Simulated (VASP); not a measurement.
# MoTe₂: convergence, refit of a machine-learned force field

MoTe₂, P6_3/mmc (no. 194), 72 atoms in the cell. PBE with D3(BJ), machine-learned force field (refit); PAW potentials Te, Mo (PBE set). VASP 6.6.1.

Wanted: force error on test frames within 10 %.

Atoms in the training cell: 72; Target temperature (K): 700.

The series start from ML_RCUT2: 5; ML_WTOTEN: 1; ML_SIGW0: 1e-7; ML_EPS_LOW: 1e-11; ML_MRB2: 8; ML_DESC_TYPE: 0. Each series keeps the choices made before it, and each single choice may use up half of a tolerance.

## ML_RCUT2

| ML_RCUT2 | Force error on test frames (meV/Å) | Time for an MD step (ms) |
|---|---|---|
| 5 | 60.62 | 16 |
| 3.5 | 78.04 | 13 |
| 4 | 64.39 | 11 |
| 6 | 60.22 | 15 |
| 7 | 60.33 | 15 |

Chosen: 6, the value with the lowest error.

## ML_WTOTEN

| ML_WTOTEN | Force error on test frames (meV/Å) | Time for an MD step (ms) |
|---|---|---|
| 1 | 60.22 | 15 |
| 0.1 | 60.21 | 12 |
| 10 | 60.44 | 13 |
| 100 | 67.49 | 11 |

Chosen: 0.1.

## ML_SIGW0

| ML_SIGW0 | Force error on test frames (meV/Å) | Time for an MD step (ms) |
|---|---|---|
| 1e-7 | 60.21 | 12 |
| 0.1 | 71.46 | 11 |
| 0.001 | 64.4 | 12 |
| 1e-5 | 60.73 | 11 |
| 1e-9 | 60.22 | 12 |

Chosen: 1e-7.

## ML_EPS_LOW

| ML_EPS_LOW | Force error on test frames (meV/Å) | Time for an MD step (ms) |
|---|---|---|
| 1e-5 | 93.02 | 10 |
| 1e-7 | 65.75 | 10 |
| 1e-9 | 60.21 | 12 |
| 1e-11 | 60.21 | 12 |
| 1e-13 (reference) | 60.21 | 11 |

Chosen: 1e-9, the loosest value from which every tighter one stays within half of the tolerance.

## ML_MRB2

| ML_MRB2 | Force error on test frames (meV/Å) | Time for an MD step (ms) |
|---|---|---|
| 3 | 67.48 | 4.0 |
| 4 | 63.29 | 5.5 |
| 6 | 60.15 | 8.8 |
| 8 | 60.21 | 12 |
| 12 (reference) | 60 | 17 |

Chosen: 6.

## ML_DESC_TYPE

| ML_DESC_TYPE | Force error on test frames (meV/Å) | Time for an MD step (ms) |
|---|---|---|
| 0 | 60.15 | 8.8 |
| 1 | 62.33 | 8.9 |

Chosen: 0; no other choice that stays within half of the tolerance saves 30 % of the time.

## All choices together

| Input | Force error on test frames (meV/Å) | Time for an MD step (ms) |
|---|---|---|
| Bayesian refit, no fast mode (naive) | 62.52 | 363 |
| chosen settings | 60.15 | 8.8 |
| reference settings throughout | 60 | 19 |

The tolerance is met.

## The input

INCAR.step1:
```
ML_LMLFF = T
ML_MODE = refit
LWAVE = F
LCHARG = F
ML_RCUT2 = 6.0
ML_WTOTEN = 0.1
ML_SIGW0 = 1E-7
ML_EPS_LOW = 1E-9
ML_MRB2 = 6
ML_DESC_TYPE = 0
```

INCAR.step2:
```
ML_LMLFF = T
ML_MODE = run
LWAVE = F
LCHARG = F
IBRION = 11
ISIF = 2
NSW = 14
ISYM = 0
ML_IERR = 1
ML_OUTPUT_MODE = 1
```

INCAR.step3:
```
ML_LMLFF = T
ML_MODE = run
LWAVE = F
LCHARG = F
IBRION = 0
NSW = 300
POTIM = 3
TEBEG = 700
TEEND = 700
ISYM = 0
MDALGO = 3
LANGEVIN_GAMMA = 10 10
ISIF = 2
RANDOM_SEED = 987170 0 0
ML_OUTBLOCK = 10
NBLOCK = 300
ML_IERR = 50
```

KPOINTS:
```
k-points
0
Gamma
  1 1 1
```

POSCAR.step1:
```
Te2Mo
1.0
   10.5546000000      0.0000000000      0.0000000000
    0.0000000000     12.1874023024      0.0000000000
    0.0000000000      0.0000000000     13.9736000000
Te Mo
48 24
Direct
    0.1666666667      0.0833333333      0.3790000000
    0.5000000000      0.0833333333      0.3790000000
    0.3333333334      0.3333333333      0.3790000000
    0.1666666667      0.5833333333      0.3790000000
    0.8333333333      0.0833333333      0.3790000000
    0.6666666667      0.3333333333      0.3790000000
    0.5000000000      0.5833333333      0.3790000000
    0.3333333334      0.8333333333      0.3790000000
    0.0000000000      0.3333333333      0.3790000000
    0.8333333334      0.5833333333      0.3790000000
    0.6666666667      0.8333333333      0.3790000000
    0.0000000000      0.8333333333      0.3790000000
    0.0000000000      0.1666666667      0.8790000000
    0.3333333333      0.1666666667      0.8790000000
    0.1666666667      0.4166666667      0.8790000000
    0.0000000000      0.6666666667      0.8790000000
    0.6666666666      0.1666666667      0.8790000000
    0.5000000000      0.4166666667      0.8790000000
    0.3333333333      0.6666666667      0.8790000000
    0.1666666667      0.9166666667      0.8790000000
    0.8333333333      0.4166666667      0.8790000000
    0.6666666667      0.6666666667      0.8790000000
    0.5000000000      0.9166666667      0.8790000000
    0.8333333333      0.9166666667      0.8790000000
    0.1666666667      0.0833333333      0.1210000000
    0.5000000000      0.0833333333      0.1210000000
    0.3333333334      0.3333333333      0.1210000000
    0.1666666667      0.5833333333      0.1210000000
    0.8333333333      0.0833333333      0.1210000000
    0.6666666667      0.3333333333      0.1210000000
    0.5000000000      0.5833333333      0.1210000000
    0.3333333334      0.8333333333      0.1210000000
    0.0000000000      0.3333333333      0.1210000000
    0.8333333334      0.5833333333      0.1210000000
    0.6666666667      0.8333333333      0.1210000000
    0.0000000000      0.8333333333      0.1210000000
    0.0000000000      0.1666666667      0.6210000000
    0.3333333333      0.1666666667      0.6210000000
    0.1666666667      0.4166666667      0.6210000000
    0.0000000000      0.6666666667      0.6210000000
    0.6666666666      0.1666666667      0.6210000000
    0.5000000000      0.4166666667      0.6210000000
    0.3333333333      0.6666666667      0.6210000000
    0.1666666667      0.9166666667      0.6210000000
    0.8333333333      0.4166666667      0.6210000000
    0.6666666667      0.6666666667      0.6210000000
    0.5000000000      0.9166666667      0.6210000000
    0.8333333333      0.9166666667      0.6210000000
    0.1666666667      0.0833333333      0.7500000000
    0.5000000000      0.0833333333      0.7500000000
    0.3333333334      0.3333333333      0.7500000000
    0.1666666667      0.5833333333      0.7500000000
    0.8333333333      0.0833333333      0.7500000000
    0.6666666667      0.3333333333      0.7500000000
    0.5000000000      0.5833333333      0.7500000000
    0.3333333334      0.8333333333      0.7500000000
    0.0000000000      0.3333333333      0.7500000000
    0.8333333334      0.5833333333      0.7500000000
    0.6666666667      0.8333333333      0.7500000000
    0.0000000000      0.8333333333      0.7500000000
    0.0000000000      0.1666666667      0.2500000000
    0.3333333333      0.1666666667      0.2500000000
    0.1666666667      0.4166666667      0.2500000000
    0.0000000000      0.6666666667      0.2500000000
    0.6666666666      0.1666666667      0.2500000000
    0.5000000000      0.4166666667      0.2500000000
    0.3333333333      0.6666666667      0.2500000000
    0.1666666667      0.9166666667      0.2500000000
    0.8333333333      0.4166666667      0.2500000000
    0.6666666667      0.6666666667      0.2500000000
    0.5000000000      0.9166666667      0.2500000000
    0.8333333333      0.9166666667      0.2500000000
```

POSCAR.step2:
```
Te2Mo
1.0
   10.538830000000      0.000000000000      0.000000000000
    0.000000000000     12.169192000000      0.000000000000
    0.000000000000      0.000000000000     13.952721000000
Te Mo
48 24
Direct
    0.157841390000      0.076096850000      0.371614240000
    0.518973570000      0.071536830000      0.371856900000
    0.342854840000      0.338959380000      0.364966550000
    0.177208590000      0.579841980000      0.367910180000
    0.840322630000      0.067846880000      0.373351630000
    0.681330690000      0.327559960000      0.368257260000
    0.508788000000      0.583670290000      0.363506810000
    0.333913390000      0.815089170000      0.370002400000
   -0.002324450000      0.319836690000      0.357015760000
    0.845094370000      0.568057340000      0.361336730000
    0.686460780000      0.821719220000      0.357551110000
   -0.003445250000      0.824302140000      0.360480880000
    0.007540260000      0.142260630000      0.859494000000
    0.348934850000      0.156748670000      0.861464750000
    0.188272930000      0.397258060000      0.883816960000
    0.023239310000      0.636893780000      0.878991040000
    0.686384220000      0.166756940000      0.860549620000
    0.533397380000      0.405498150000      0.863501560000
    0.360129900000      0.651591190000      0.864402970000
    0.188136200000      0.906091710000      0.879198170000
    0.855950900000      0.418283170000      0.860505750000
    0.710066410000      0.651701250000      0.863093890000
    0.535642850000      0.913476020000      0.865848610000
    0.867989950000      0.919186400000      0.862247970000
    0.177254310000      0.077406770000      0.112700030000
    0.487498080000      0.075237280000      0.121909200000
    0.347929160000      0.329445740000      0.106203290000
    0.181551740000      0.579157130000      0.104539880000
    0.841834250000      0.079308920000      0.106680740000
    0.663392620000      0.329836890000      0.107676510000
    0.518257530000      0.589556190000      0.099703170000
    0.342085410000      0.829533560000      0.105644360000
   -0.000044430000      0.305546410000      0.095616130000
    0.853630530000      0.572501520000      0.104807300000
    0.669727940000      0.824056640000      0.106626510000
    0.003545180000      0.829563480000      0.108231120000
    0.013952910000      0.166772260000      0.598973920000
    0.340155160000      0.157134830000      0.596884650000
    0.175950110000      0.410382660000      0.609853220000
    0.035500600000      0.663353400000      0.606991420000
    0.682708910000      0.158396540000      0.606556830000
    0.518566070000      0.400752930000      0.612220940000
    0.357658690000      0.647773720000      0.617100580000
    0.173244580000      0.903470680000      0.587910940000
    0.849737400000      0.397039010000      0.609945240000
    0.688895810000      0.671226300000      0.603709910000
    0.508553780000      0.916012010000      0.604255020000
    0.861427750000      0.906275100000      0.601978140000
    0.169874390000      0.063516140000      0.734470390000
    0.516879510000      0.074418860000      0.734128080000
    0.362014780000      0.334964280000      0.741361060000
    0.175416200000      0.567738600000      0.741985530000
    0.851571600000      0.085273760000      0.731530790000
    0.686059640000      0.330489880000      0.728252510000
    0.536804260000      0.566974340000      0.739898480000
    0.349991650000      0.842252430000      0.732234280000
    0.038105490000      0.316892620000      0.743095920000
    0.864926090000      0.591834250000      0.732367920000
    0.691380620000      0.825559710000      0.734996780000
    0.028436530000      0.814505970000      0.745469480000
    0.006922280000      0.153868960000      0.236014110000
    0.332515990000      0.162193430000      0.246788250000
    0.169306040000      0.416349550000      0.235296530000
    0.017039280000      0.658420530000      0.233996730000
    0.682316920000      0.157520860000      0.238382250000
    0.524870210000      0.419964070000      0.246902770000
    0.343481740000      0.653543310000      0.238708090000
    0.168383980000      0.909751870000      0.244770720000
    0.849834390000      0.402727730000      0.229721310000
    0.690811530000      0.648812340000      0.238418000000
    0.491896280000      0.900002750000      0.239757680000
    0.843059870000      0.915627890000      0.232804370000
```

POSCAR.step3:
```
Te2Mo
1.0
   21.077659094688      0.000000000000      0.000000000000
    0.000000000000     24.338384304455      0.000000000000
    0.000000000000      0.000000000000     13.952720952264
Te Mo
192 96
Direct
    0.083333333400      0.041666666700      0.379000000000
    0.083333333400      0.541666666700      0.379000000000
    0.583333333400      0.041666666700      0.379000000000
    0.583333333400      0.541666666700      0.379000000000
    0.250000000000      0.041666666700      0.379000000000
    0.250000000000      0.541666666700      0.379000000000
    0.750000000000      0.041666666700      0.379000000000
    0.750000000000      0.541666666700      0.379000000000
    0.166666666700      0.166666666700      0.379000000000
    0.166666666700      0.666666666700      0.379000000000
    0.666666666700      0.166666666700      0.379000000000
    0.666666666700      0.666666666700      0.379000000000
    0.083333333400      0.291666666600      0.379000000000
    0.083333333400      0.791666666700      0.379000000000
    0.583333333400      0.291666666600      0.379000000000
    0.583333333400      0.791666666700      0.379000000000
    0.416666666600      0.041666666700      0.379000000000
    0.416666666600      0.541666666700      0.379000000000
    0.916666666600      0.041666666700      0.379000000000
    0.916666666600      0.541666666700      0.379000000000
    0.333333333400      0.166666666700      0.379000000000
    0.333333333400      0.666666666700      0.379000000000
    0.833333333300      0.166666666700      0.379000000000
    0.833333333300      0.666666666700      0.379000000000
    0.250000000000      0.291666666600      0.379000000000
    0.250000000000      0.791666666700      0.379000000000
    0.750000000000      0.291666666600      0.379000000000
    0.750000000000      0.791666666700      0.379000000000
    0.166666666700      0.416666666600      0.379000000000
    0.166666666700      0.916666666600      0.379000000000
    0.666666666700      0.416666666600      0.379000000000
    0.666666666700      0.916666666600      0.379000000000
    0.000000000000      0.166666666700      0.379000000000
    0.000000000000      0.666666666700      0.379000000000
    0.500000000000      0.166666666700      0.379000000000
    0.500000000000      0.666666666700      0.379000000000
    0.416666666700      0.291666666600      0.379000000000
    0.416666666700      0.791666666700      0.379000000000
    0.916666666700      0.291666666600      0.379000000000
    0.916666666700      0.791666666700      0.379000000000
    0.333333333400      0.416666666600      0.379000000000
    0.333333333400      0.916666666600      0.379000000000
    0.833333333300      0.416666666600      0.379000000000
    0.833333333300      0.916666666600      0.379000000000
    0.000000000000      0.416666666600      0.379000000000
    0.000000000000      0.916666666600      0.379000000000
    0.500000000000      0.416666666600      0.379000000000
    0.500000000000      0.916666666600      0.379000000000
    0.000000000000      0.083333333400      0.879000000000
    0.000000000000      0.583333333400      0.879000000000
    0.500000000000      0.083333333400      0.879000000000
    0.500000000000      0.583333333400      0.879000000000
    0.166666666600      0.083333333400      0.879000000000
    0.166666666600      0.583333333400      0.879000000000
    0.666666666600      0.083333333400      0.879000000000
    0.666666666600      0.583333333400      0.879000000000
    0.083333333400      0.208333333400      0.879000000000
    0.083333333400      0.708333333400      0.879000000000
    0.583333333400      0.208333333400      0.879000000000
    0.583333333400      0.708333333400      0.879000000000
    0.000000000000      0.333333333400      0.879000000000
[... 180 lines left out ...]
    0.000000000000      0.583333333400      0.250000000000
    0.500000000000      0.083333333400      0.250000000000
    0.500000000000      0.583333333400      0.250000000000
    0.166666666600      0.083333333400      0.250000000000
    0.166666666600      0.583333333400      0.250000000000
    0.666666666600      0.083333333400      0.250000000000
    0.666666666600      0.583333333400      0.250000000000
    0.083333333400      0.208333333400      0.250000000000
    0.083333333400      0.708333333400      0.250000000000
    0.583333333400      0.208333333400      0.250000000000
    0.583333333400      0.708333333400      0.250000000000
    0.000000000000      0.333333333400      0.250000000000
    0.000000000000      0.833333333300      0.250000000000
    0.500000000000      0.333333333400      0.250000000000
    0.500000000000      0.833333333300      0.250000000000
    0.333333333300      0.083333333400      0.250000000000
    0.333333333300      0.583333333400      0.250000000000
    0.833333333300      0.083333333400      0.250000000000
    0.833333333300      0.583333333400      0.250000000000
    0.250000000000      0.208333333400      0.250000000000
    0.250000000000      0.708333333400      0.250000000000
    0.750000000000      0.208333333400      0.250000000000
    0.750000000000      0.708333333400      0.250000000000
    0.166666666600      0.333333333400      0.250000000000
    0.166666666600      0.833333333300      0.250000000000
    0.666666666600      0.333333333400      0.250000000000
    0.666666666600      0.833333333300      0.250000000000
    0.083333333400      0.458333333400      0.250000000000
    0.083333333400      0.958333333400      0.250000000000
    0.583333333400      0.458333333400      0.250000000000
    0.583333333400      0.958333333400      0.250000000000
    0.416666666600      0.208333333400      0.250000000000
    0.416666666600      0.708333333400      0.250000000000
    0.916666666600      0.208333333400      0.250000000000
    0.916666666600      0.708333333400      0.250000000000
    0.333333333400      0.333333333400      0.250000000000
    0.333333333400      0.833333333300      0.250000000000
    0.833333333300      0.333333333400      0.250000000000
    0.833333333300      0.833333333300      0.250000000000
    0.250000000000      0.458333333400      0.250000000000
    0.250000000000      0.958333333400      0.250000000000
    0.750000000000      0.458333333400      0.250000000000
    0.750000000000      0.958333333400      0.250000000000
    0.416666666600      0.458333333400      0.250000000000
    0.416666666600      0.958333333400      0.250000000000
    0.916666666600      0.458333333400      0.250000000000
    0.916666666600      0.958333333400      0.250000000000
```

1 further input file isn't shown.

Commands (each step's output is kept before the next begins):
```
cat potpaw_PBE.64/Te/POTCAR potpaw_PBE.64/Mo/POTCAR > POTCAR
cp ../ML_AB.train ML_AB
cp INCAR.step1 INCAR
cp POSCAR.step1 POSCAR
mpirun -np 8 vasp_gam > vasp.out
cp ML_FFN ML_FF
# POSCAR.test: 13 further structures after the one in POSCAR, taken evenly from XDATCAR of a force-field run
cp INCAR.step2 INCAR
cp POSCAR.step2 POSCAR
mpirun -np 8 vasp_gam < POSCAR.test > vasp.out
cp INCAR.step3 INCAR
cp POSCAR.step3 POSCAR
mpirun -np 8 vasp_gam > vasp.out
```

Limits: The settings are judged on half of the 14 test frames, all at one temperature; the other half is kept to check the outcome.

The chosen input took VASP 6.6.1 28 s on 8 cores (AMD EPYC 7R13 (Zen 3)), a shared host.

## An input that fails: no training data in the folder

What the run shows: ERROR: ML_AB is missing, exiting.
